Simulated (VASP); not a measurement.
# Ti3InC (P4/mmm) in VASP: a series of runs, part 2 of 2

VASP 6.6.1. Earlier steps stand in the parts before.

## (4) Single point, PBEsol (13.03 Å³/atom)

Input file INCAR:

```
SYSTEM = Ti3InC
PREC     = Accurate       ! precision mode
ENCUT    = 520            ! plane-wave cutoff, eV
EDIFF    = 1E-6           ! SCF threshold, eV
ISMEAR   = 0              ! smearing method
SIGMA    = 0.15           ! smearing width, eV
LREAL    = .False.        ! projectors in reciprocal space
LASPH    = .True.         ! aspherical terms in the spheres
NELM     = 80             ! most SCF steps
ALGO     = Normal         ! electronic algorithm
ISIF     = 2              ! what is computed and relaxed
LWAVE    = .False.        ! write WAVECAR
LCHARG   = .False.        ! write CHGCAR
GGA      = PS             ! functional
NBANDS   = 34             ! bands
```

Input file KPOINTS:

```
regular mesh
0
Gamma
  10 10 10
  0 0 0
```

Input file POSCAR:

```
Ti3InC
1.0
    3.8642247889      0.0000000000      0.0000000000
    0.0000000000      3.8642247889      0.0000000000
    0.0000000000      0.0000000000      4.3627097866
Ti In C
3 1 1
Direct
    0.5000000000      0.5000000000      0.0000000000
    0.5000000000      0.0000000000      0.5000000000
    0.0000000000      0.5000000000      0.5000000000
    0.0000000000      0.0000000000      0.0000000000
    0.5000000000      0.5000000000      0.5000000000
```

Potentials or basis: VASP PAW PBE potentials, release 64 (Ti_sv, In_d, C).

The run is started by

```
> cat potpaw_PBE.64/Ti_sv/POTCAR potpaw_PBE.64/In_d/POTCAR potpaw_PBE.64/C/POTCAR > POTCAR
> mpirun -np 1 vasp_std > vasp.out
```

OUTCAR:

```text
SYSTEM = Ti3InC
   PREC = Accurate
   ENCUT = 520
   EDIFF = 1E-6
   ISMEAR = 0
   LREAL = .False.
   LASPH = .True.
   NELM = 80
   ISIF = 2
   GGA = PS

 ion  position               nearest neighbor table
   1  0.500  0.500  0.000-   5 2.18   5 2.18   4 2.73   4 2.73   4 2.73   4 2.73   2 2.91   2 2.91
                             3 2.91   2 2.91   3 2.91   2 2.91   3 2.91   3 2.91
   2  0.500  0.000  0.500-   5 1.93   5 1.93   3 2.73   3 2.73   3 2.73   3 2.73   1 2.91   4 2.91
                             1 2.91   1 2.91   1 2.91   4 2.91   4 2.91   4 2.91
   3  0.000  0.500  0.500-   5 1.93   5 1.93   2 2.73   2 2.73   2 2.73   2 2.73   4 2.91   4 2.91
                             4 2.91   1 2.91   1 2.91   1 2.91   1 2.91   4 2.91
   4  0.000  0.000  0.000-   1 2.73   1 2.73   1 2.73   1 2.73   3 2.91   2 2.91   3 2.91   3 2.91
                             3 2.91   2 2.91   2 2.91   2 2.91
   5  0.500  0.500  0.500-   2 1.93   3 1.93   2 1.93   3 1.93   1 2.18   1 2.18

  LATTYP: Found a simple tetragonal cell.
 ALAT       =     3.8642247889
 C/A-ratio  =     1.1290000000

  Lattice vectors:

 A1 = (   3.8642247889,   0.0000000000,   0.0000000000)
 A2 = (   0.0000000000,   3.8642247889,   0.0000000000)
 A3 = (   0.0000000000,   0.0000000000,   4.3627097866)

Analysis of symmetry for initial positions (statically):
=====================================================================
 Subroutine PRICEL returns:
 Original cell was already a primitive cell.

 Routine SETGRP: Setting up the symmetry group for a
 simple tetragonal supercell.

 Subroutine GETGRP returns: Found 16 space group operations
 (whereof 16 operations were pure point group operations)
 out of a pool of 16 trial point group operations.

The static configuration has the point symmetry D_4h.

Analysis of symmetry for dynamics (positions and initial velocities):
=====================================================================
 Subroutine PRICEL returns:
 Original cell was already a primitive cell.

[... 129 lines left out ...]
   EFERMI_NEDOS =   21; number of points for ismear=-14 and -15
   IALGO  =     38    algorithm
   IMIX   =      4    mixing-type and parameters
     AMIX     =   0.40;   BMIX     =  1.00
     AMIX_MAG =   1.60;   BMIX_MAG =  1.00
  volume/ion in A,a.u.               =      13.03        87.92
  Fermi-wavevector in a.u.,A,eV,Ry     =   1.528292  2.888054 31.778820  2.335677
  Thomas-Fermi vector in A             =   2.636071
   LORBIT       =      0    0 simple, 1 ext, 2 COOP (PROOUT), +10 PAW based schemes
   GGA     = PS    functional components
   LHFCALC =     F    Hartree Fock is set to
   AEXX    =    0.0000 exact exchange contribution
   IVDW    =     0    specifies the selected vdW correction
   LEPSILON=     F    determine dielectric tensor
   LRPA    =     F    only Hartree local field effects (RPA)
 non-spin polarized calculation
 Gauss-broadening in eV      SIGMA  =   0.15
  energy-cutoff  :      520.00
  volume of cell :       65.15
 maximum number of plane-waves:      1772
 NGX is ok and might be reduce to    30
   NGX = 15   NGY = 15   NGZ = 17

 number of electron      53.0000016 magnetization

 Free energy of the ion-electron system (eV)
  ---------------------------------------------------
  ext. energy  EPLUGINS =         0.00000000
  ---------------------------------------------------
  free energy    TOTEN  =       -39.43983449 eV

  energy without entropy =      -39.39127520  energy(sigma->0) =      -39.41555484

 E-fermi :  10.8993     XC(G=0): -12.6956

 val. band max:       10.8989695068   @ k =   0.4000   0.4000   0.4000
 cond. band min:      10.8996153863   @ k =   0.4000   0.3000   0.3000
 fundamental gap:      0.0006458794
 Fermi energy:        10.8993012598

 k-point     1 :       0.0000    0.0000    0.0000
  band No.  band energies     occupation
      1     -45.5069      2.00000
      2     -45.2734      2.00000
      3     -45.1036      2.00000
      4     -22.1226      2.00000
      5     -22.1226      2.00000
      6     -22.0768      2.00000
[... 877 lines left out ...]
     33      14.1424      0.00000
     34      14.6503      0.00000

 [... further k-points ...]
[... 5 lines left out ...]
  --------------------------------------------------------------------------------------
  -------------------------------------------------------------------------------------
  Total       17.5397163     17.5397163      1.3277131      0.0000000     -0.0000000      0.0000000
  in kB      431.3721048    431.3721048     32.6538005      0.0000000     -0.0000000      0.0000000
  external PRESSURE =     298.4660034 kB  Pullay stress =       0.0000000 kB

 VOLUME and BASIS-vectors are now :
 -----------------------------------------------------------------------------
  energy-cutoff  :      520.00
  volume of cell :       65.15
      direct lattice vectors                 reciprocal lattice vectors
     3.864224789  0.000000000  0.000000000     0.258784117  0.000000000  0.000000000
     0.000000000  3.864224789  0.000000000     0.000000000  0.258784117  0.000000000
     0.000000000  0.000000000  4.362709787     0.000000000  0.000000000  0.229215338

 POSITION                                       TOTAL-FORCE (eV/Angst)
 -----------------------------------------------------------------------------------
      1.93211      1.93211      0.00000         0.000000      0.000000      0.000000
      1.93211      0.00000      2.18135         0.000000      0.000000      0.000000
      0.00000      1.93211      2.18135         0.000000      0.000000      0.000000
      0.00000      0.00000      0.00000         0.000000      0.000000      0.000000
      1.93211      1.93211      2.18135         0.000000      0.000000      0.000000
 -----------------------------------------------------------------------------------
    total drift:                                0.000000      0.000000     -0.000000

  FREE ENERGIE OF THE ION-ELECTRON SYSTEM (eV)
  ---------------------------------------------------
  free  energy   TOTEN  =       -39.4398344863 eV

  energy  without entropy=      -39.3912752035  energy(sigma->0) =      -39.41555484
```

OSZICAR:

```text
N       E                     dE             d eps       ncg     rms          rms(c)
DAV:   1     0.663970936110E+03    0.66397E+03   -0.25752E+04  8720   0.209E+03
DAV:   2     0.445788242961E+02   -0.61939E+03   -0.60737E+03  8590   0.580E+02
DAV:   3    -0.393675645335E+02   -0.83946E+02   -0.82346E+02 12948   0.197E+02
DAV:   4    -0.484462206459E+02   -0.90787E+01   -0.89963E+01 13806   0.565E+01
DAV:   5    -0.489623002886E+02   -0.51608E+00   -0.51574E+00 12394   0.119E+01    0.291E+01
DAV:   6    -0.394948776802E+02    0.94674E+01   -0.61053E+01 12346   0.542E+01    0.915E+00
DAV:   7    -0.403087672364E+02   -0.81389E+00   -0.18193E+01 12414   0.254E+01    0.823E+00
DAV:   8    -0.394257982086E+02    0.88297E+00   -0.46329E+00 11506   0.124E+01    0.455E+00
DAV:   9    -0.394375172090E+02   -0.11719E-01   -0.40895E-01 12374   0.475E+00    0.147E+00
DAV:  10    -0.394380827788E+02   -0.56557E-03   -0.88210E-02 12092   0.267E+00    0.686E-01
DAV:  11    -0.394397125965E+02   -0.16298E-02   -0.19776E-02 12572   0.138E+00    0.224E-01
DAV:  12    -0.394398251883E+02   -0.11259E-03   -0.36829E-03 12610   0.503E-01    0.725E-02
DAV:  13    -0.394398412104E+02   -0.16022E-04   -0.26532E-04 11670   0.178E-01    0.321E-02
DAV:  14    -0.394398341616E+02    0.70488E-05   -0.59224E-05 12706   0.640E-02    0.681E-03
DAV:  15    -0.394398344863E+02   -0.32468E-06   -0.36025E-06  8896   0.167E-02
   1 F= -.39439834E+02 E0= -.39415555E+02  d E =-.485593E-01
```

Wall time 2.5 min (1 thread of Intel Xeon 6975P-C (Granite Rapids), shared host); peak memory 0.36 GiB.

Results:

```
Free energy            : -39.4398 eV
Pressure               : 29.8 GPa
Band gap on the k mesh : zero (an odd number of electrons rules out a gap without spin polarisation)
```

Stress tensor (GPa, compression positive):
```
43.14  0.00  0.00
 0.00 43.14  0.00
 0.00  0.00  3.27
```

Caveat: the cell stands under pressure; the PAW data sets were made with another functional, which shifts forces and pressure a little; spin-orbit coupling is left out, which moves the levels of the heavy elements.

## (5) Summary

| cell | gap on the mesh (eV) | pressure (GPa) |
| --- | --- | --- |
| a = 4.275, b = 4.275, c = 3.564 Å, 5 atoms | none | 33.1 |
| a = 3.787, b = 3.787, c = 4.543 Å, 5 atoms | none | 34.0 |
| a = 3.864, b = 3.864, c = 4.363 Å, 5 atoms | none | 29.8 |

Alike in all rows: task single point; level PBEsol; potentials or basis VASP PAW PBE potentials, release 64 (Ti_sv, In_d, C); no spin polarisation; k mesh 10 × 10 × 10; cutoff (eV) 520; smearing gaussian 0.15 eV.

Caveats: the cell stands under pressure; the PAW data sets were made with another functional, which shifts forces and pressure a little; spin-orbit coupling is left out, which moves the levels of the heavy elements.

Absolute energies hang on the potentials; compare differences alone.
